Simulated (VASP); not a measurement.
Wanted: the native input for a VASP 6.6.1 run.

- Task: single point
- Functional: PBE
- Potentials or basis: VASP PAW PBE potentials, release 64 (Tl_d, Ge_d)
- Cutoff: 520 eV
- k mesh: 4 × 4 × 4
- Occupations: gaussian, width 0.1 eV
- Spin: no spin polarisation
- Dipole correction: no
- Further INCAR settings: ALGO = Normal; EDIFF = 1e-07; NBANDS = 36

The structure of TlGe3 lies in POSCAR:

```
TlGe3
1.0
    4.2604917536      0.0000000000      0.0000000000
    0.0000000000      4.2604917536      0.0000000000
    0.0000000000      0.0000000000      4.2604917536
Tl Ge
1 3
Direct
    0.5000000000      0.5000000000      0.5000000000
    0.0000000000      0.0000000000      0.5000000000
    0.0000000000      0.5000000000      0.0000000000
    0.5000000000      0.0000000000      0.0000000000
```

The cell comes from a database or a generator and needn't be the stable form of this composition.

The cell isn't the ideal one: In replaced by Tl, lengths x 1.004, strained and moved within the space group.

The input as run:

INCAR

```
PREC = Accurate
ENCUT = 520
EDIFF = 1E-7
ISMEAR = 0
SIGMA = 0.1
LREAL = False
LASPH = True
NELM = 100
ALGO = Normal
ISIF = 2
LWAVE = False
LCHARG = False
GGA = PE
NBANDS = 36
```

KPOINTS

```
regular mesh
0
Gamma
  4 4 4
```

Potentials or basis: VASP PAW PBE potentials, release 64 (Tl_d, Ge_d).

Run with:

```bash
$ cat potpaw_PBE.64/Tl_d/POTCAR potpaw_PBE.64/Ge_d/POTCAR > POTCAR
$ mpirun -np 1 vasp_std > vasp.out
```

Results of the run:

| Property | Result |
| --- | --- |
| Pressure | 10.5 GPa |
| Band gap on the k mesh | none (metal or under the smearing width) |

Caveat: the k mesh is coarse (spacing up to 0.37 Å⁻¹), so the values aren't converged.

Wall time 14 s on 1 thread of AMD EPYC 9R45 (Zen 5), with other jobs on the host, peak memory 0.15 GiB.
